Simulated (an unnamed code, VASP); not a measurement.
**TiSe2: VASP beside the unnamed code**

Wanted: the spread between two codes on one cell, functional and k mesh. The cell is taken from a series of VASP runs on this material, whose earlier steps may have relaxed, scaled or displaced it; both programs get it as it stands.

Calculated with the unnamed code; plane waves, with VASP 6.6.1 beside it; band structure at HSE06.

**1. Set-up**

Symmetry: P-3m1, No. 164, trigonal system. Conventional cell: a = 3.552 Å, b = 3.552 Å, c = 6.265 Å, α = 90.00°, β = 90.00°, γ = 120.00°. Ti has 6 Se at 2.56 Å nearest. Se has 3 Ti at 2.56 Å nearest. Farther neighbours and most contacts between anions are not listed.

Coordinates:

```cif
data_structure
_symmetry_space_group_name_H-M 'P 1'
_symmetry_Int_Tables_number 1
_cell_length_a 3.5522
_cell_length_b 3.5522
_cell_length_c 6.2654
_cell_angle_alpha 90.000
_cell_angle_beta 90.000
_cell_angle_gamma 120.000
_cell_volume 68.47
loop_
_atom_site_label
_atom_site_type_symbol
_atom_site_fract_x
_atom_site_fract_y
_atom_site_fract_z
_atom_site_occupancy
Ti1 Ti 0.00000 0.00000 0.00000 1
Se2 Se 0.33333 0.66667 0.24335 1
Se3 Se 0.66667 0.33333 0.75665 1
```

**2. VASP: band structure, HSE06**

With cell and atoms fixed, the geometry can't cause a difference; cores, projectors, grids and the points listed under the comparison can.

Lines of VASP's logs that name or quote its potential files are left out.

The run reads the wave functions of an earlier VASP run, which isn't shown here.

INCAR reads:

```
SYSTEM = TiSe2
PREC = Accurate
ENCUT = 400
EDIFF = 1E-06
NELM = 100
ISMEAR = 0
SIGMA = 0.05
LREAL = .FALSE.
ALGO = Normal
LHFCALC = .TRUE.
AEXX = 0.25
GGA = PE
HFSCREEN = 0.2
LASPH = .TRUE.
NBANDS = 18
PRECFOCK = Fast
LORBIT = 11
LWAVE = .FALSE.
LCHARG = .FALSE.
KPAR = 2
```

POSCAR reads:

```
TiSe2
1.0
    3.5522165039      0.0000000000      0.0000000000
   -1.7761082519      3.0763097321      0.0000000000
    0.0000000000      0.0000000000      6.2654175718
Ti Se
1 2
Direct
    0.0000000000      0.0000000000      0.0000000000
    0.3333333333      0.6666666667      0.2433508538
    0.6666666667      0.3333333333      0.7566491462
```

KPOINTS reads:

```
Automatic mesh
0
Gamma
5 5 3
0 0 0
```

KPOINTS_OPT reads:

```
Line mode
6
Line-mode
Reciprocal
  0.00000000   0.00000000   0.00000000 GAMMA
  0.50000000   0.00000000   0.00000000 M

  0.50000000   0.00000000   0.00000000 M
  0.33333333   0.33333333   0.00000000 K

  0.33333333   0.33333333   0.00000000 K
  0.00000000   0.00000000   0.00000000 GAMMA

  0.00000000   0.00000000   0.00000000 GAMMA
  0.00000000   0.00000000   0.50000000 A

  0.00000000   0.00000000   0.50000000 A
  0.50000000   0.00000000   0.50000000 L

  0.50000000   0.00000000   0.50000000 L
  0.33333333   0.33333333   0.50000000 H

  0.33333333   0.33333333   0.50000000 H
  0.00000000   0.00000000   0.50000000 A

  0.50000000   0.00000000   0.50000000 L
  0.50000000   0.00000000   0.00000000 M

  0.33333333   0.33333333   0.00000000 K
  0.33333333   0.33333333   0.50000000 H
```

PAW data sets: Ti_sv and Se (PBE family, release 64).

Launch:

```
$ mpirun -np 2 vasp_std
```

Numbers of over 12 decimals in the logs are rounded to 6 here.

What it wrote:

```text
[banner, memory and clock lines left out]
running    2 mpi-ranks, on    1 nodes
 distrk:  each k-point on    1 cores,    2 groups
 distr:  one band on    1 cores,    1 groups

 POSCAR found type information on POSCAR TiSe
 POSCAR found :  2 types and       3 ions
 LDA part: xc-table for (Slater+PW92), standard interpolation
 found WAVECAR, reading the header
 POSCAR, INCAR and KPOINTS ok, starting setup
 FFT: planning ... GRIDC
 FFT: planning ... GRID_SOFT
 FFT: planning ... GRID
 reading WAVECAR
 the WAVECAR file was read successfully
 initial charge from wavefunction
 entering main loop
       N       E                     dE             d eps       ncg     rms          rms(c)
DAV:   1    -0.222456135454E+02   -0.22246E+02   -0.13740E+00   432   0.963E+00    0.260E+00
DAV:   2    -0.221884245906E+02    0.57189E-01   -0.63276E-01   434   0.847E+00    0.146E+00
DAV:   3    -0.221812280461E+02    0.71965E-02   -0.11535E-01   452   0.377E+00    0.680E-01
DAV:   4    -0.221869658349E+02   -0.57378E-02   -0.86307E-03   484   0.109E+00    0.372E-01
DAV:   5    -0.221870475774E+02   -0.81743E-04   -0.12501E-02   494   0.100E+00    0.311E-01
DAV:   6    -0.221867274129E+02    0.32016E-03   -0.45564E-03   462   0.768E-01    0.118E-01
DAV:   7    -0.221868829652E+02   -0.15555E-03   -0.24040E-04   482   0.211E-01    0.706E-02
DAV:   8    -0.221869215033E+02   -0.38538E-04   -0.20688E-04   646   0.105E-01    0.605E-02
DAV:   9    -0.221869169777E+02    0.45256E-05   -0.13935E-04   478   0.133E-01    0.234E-02
DAV:  10    -0.221869229772E+02   -0.59995E-05   -0.99987E-06   488   0.431E-02    0.152E-02
DAV:  11    -0.221869259843E+02   -0.30070E-05   -0.38955E-06   478   0.143E-02    0.115E-02
DAV:  12    -0.221869266223E+02   -0.63800E-06   -0.37336E-06   378   0.212E-02
   1 F= -.22186927E+02 E0= -.22186240E+02  d E =-.137320E-02
 Start KPOINTS_OPT (optional k-point list driver)
k-point batch [1-12\54]
       N       E                     dE             ncg
DAV:   1    -0.149725624991E+04   -0.84148E+04      432
DAV:   2    -0.391635048215E+04   -0.24191E+04      476
DAV:   3    -0.415830075710E+04   -0.24195E+03      560
DAV:   4    -0.417219149081E+04   -0.13891E+02      568
DAV:   5    -0.417270365513E+04   -0.51216E+00      616
DAV:   6    -0.417271766881E+04   -0.14014E-01      638
DAV:   7    -0.417271793892E+04   -0.27011E-03      604
DAV:   8    -0.417271794425E+04   -0.53286E-05      498
DAV:   9    -0.417271794439E+04   -0.13689E-06      374
[...]
k-point batch [49-54\54]
       N       E                     dE             ncg
DAV:   1     0.357919926620E+04   -0.55915E+04      216
DAV:   2     0.242025264099E+04   -0.11589E+04      228
DAV:   3     0.230414791486E+04   -0.11610E+03      268
DAV:   4     0.229832082325E+04   -0.58271E+01      314
DAV:   5     0.229813502618E+04   -0.18580E+00      292
DAV:   6     0.229813230743E+04   -0.27187E-02      302
DAV:   7     0.229813225609E+04   -0.51340E-04      284
DAV:   8     0.229813225516E+04   -0.92851E-06      214
```

From OUTCAR (step 2):

```text
ion  position               nearest neighbor table
   1  0.000  0.000  0.000-   2 2.56   3 2.56   2 2.56   3 2.56   3 2.56   2 2.56
   2  0.333  0.667  0.243-   1 2.56   1 2.56   1 2.56
   3  0.667  0.333  0.757-   1 2.56   1 2.56   1 2.56

  LATTYP: Found a hexagonal cell.
 ALAT       =     3.5522165039
 C/A-ratio  =     1.7638050960

 Subroutine GETGRP returns: Found 12 space group operations
 (whereof 12 operations were pure point group operations)

The static configuration has the point symmetry D_3d.

 Found     12 irreducible k-points:

   k-points           NKPTS =     12   k-points in BZ     NKDIM =     75   number of bands    NBANDS=     18

   dimension x,y,z NGX =    24 NGY =   24 NGZ =   42
   dimension x,y,z NGXF=    48 NGYF=   48 NGZF=   84

   ENCUT  =  400.0 eV  29.40 Ry    5.42 a.u.   5.79  5.79 10.22*2*pi/ulx,y,z

   NELECT =      24.0000    total number of electrons

 k-points in reciprocal lattice and weights: Automatic mesh
   0.00000000  0.00000000  0.00000000       0.013
   0.20000000 -0.00000000  0.00000000       0.080
   0.40000000  0.00000000  0.00000000       0.080
   0.20000000  0.20000000  0.00000000       0.080
   0.40000000  0.20000000  0.00000000       0.080
   0.00000000  0.00000000  0.33333333       0.027
   0.20000000 -0.00000000  0.33333333       0.080
   0.00000000  0.20000000  0.33333333       0.080
   0.40000000  0.00000000  0.33333333       0.080
   0.00000000  0.40000000  0.33333333       0.080
   0.20000000  0.20000000  0.33333333       0.160
   0.40000000  0.20000000  0.33333333       0.160

  exchange ACFDT corr.  =         0.00000000  see jH, gK, PRB 81, 115126

 average (electrostatic) potential at core
       1 -72.8280       2 -49.8975       3 -49.8975

 E-fermi :   4.4076

 k-point     1 :       0.0000    0.0000    0.0000
  band No.  band energies     occupation
    ...
      8       1.1085      2.00000
      9       1.1085      2.00000
     10       3.7191      2.00000
     11       4.3810      1.54758
     12       4.3810      1.54758
     13       4.9482      0.00000
     14       4.9482      0.00000
     15       5.3438      0.00000
     16       7.9783      0.00000
     17       7.9783      0.00000
    ...

 k-point     2 :       0.2000   -0.0000    0.0000
  band No.  band energies     occupation
    ...
      8       0.2601      2.00000
      9       1.1994      2.00000
     10       1.5455      2.00000
     11       3.0969      2.00000
     12       3.4420      2.00000
     13       4.9492      0.00000
     14       5.9666      0.00000
     15       5.9894      0.00000
     16       7.3712      0.00000
     17       7.7831      0.00000
    ...

 k-point     3 :       0.4000    0.0000    0.0000
  band No.  band energies     occupation
    ...
      8      -0.3566      2.00000
      9       0.2551      2.00000
     10       1.1495      2.00000
     11       1.7308      2.00000
     12       2.4363      2.00000
     13       4.6266      0.00000
     14       6.0555      0.00000
     15       6.5040      0.00000
     16       7.8044      0.00000
     17       8.0914      0.00000
    ...

  energy-cutoff  :      400.00
  volume of cell :       68.47
      direct lattice vectors                 reciprocal lattice vectors
     3.552216504  0.000000000  0.000000000     0.281514372  0.162532399  0.000000000
    -1.776108252  3.076309732  0.000000000     0.000000000  0.325064797  0.000000000
     0.000000000  0.000000000  6.265417572     0.000000000  0.000000000  0.159606281

 POSITION                                       TOTAL-FORCE (eV/Angst)
 -----------------------------------------------------------------------------------
      0.00000      0.00000      0.00000        -0.000000      0.000000      0.000000
     -0.00000      2.05087      1.52469         0.000000     -0.000000     -0.248860
      1.77611      1.02544      4.74072        -0.000000      0.000000      0.248860
 -----------------------------------------------------------------------------------
    total drift:                                0.000000     -0.000000      0.000000

  FREE ENERGIE OF THE ION-ELECTRON SYSTEM (eV)
  ---------------------------------------------------
  free  energy   TOTEN  =       -22.1869266223 eV

  energy  without entropy=      -22.1855534268  energy(sigma->0) =      -22.18624002

 total charge
# of ion       s       p       d       tot
------------------------------------------
    1        2.181   6.184   1.671  10.037
    2        1.482   2.425   0.033   3.940
    3        1.482   2.425   0.033   3.940
--------------------------------------------------
tot          5.144  11.035   1.737  17.917

[... 3 further parts left out ...]
```

This run has no spin polarisation, so a moment on Ti, if there is one, isn't seen. The k-mesh is coarse for exact exchange; levels may shift by about 0.1 eV on a finer one. Spin-orbit coupling is off here; it would split degenerate levels.

[end of part 1 of 2]

[Lines on the potential files, build, host, timing and source positions are cut from VASP's logs without a mark.]

[Logs are printed without paths, hosts, clocks, repeated set-up lines and the standing remarks that a program may print on its own settings, such as how far it seeks lower states.]

[Hosts, paths, dates, database ids (printed as entryN), source tags and the programs' standing remarks are cut or masked in the printed files.]
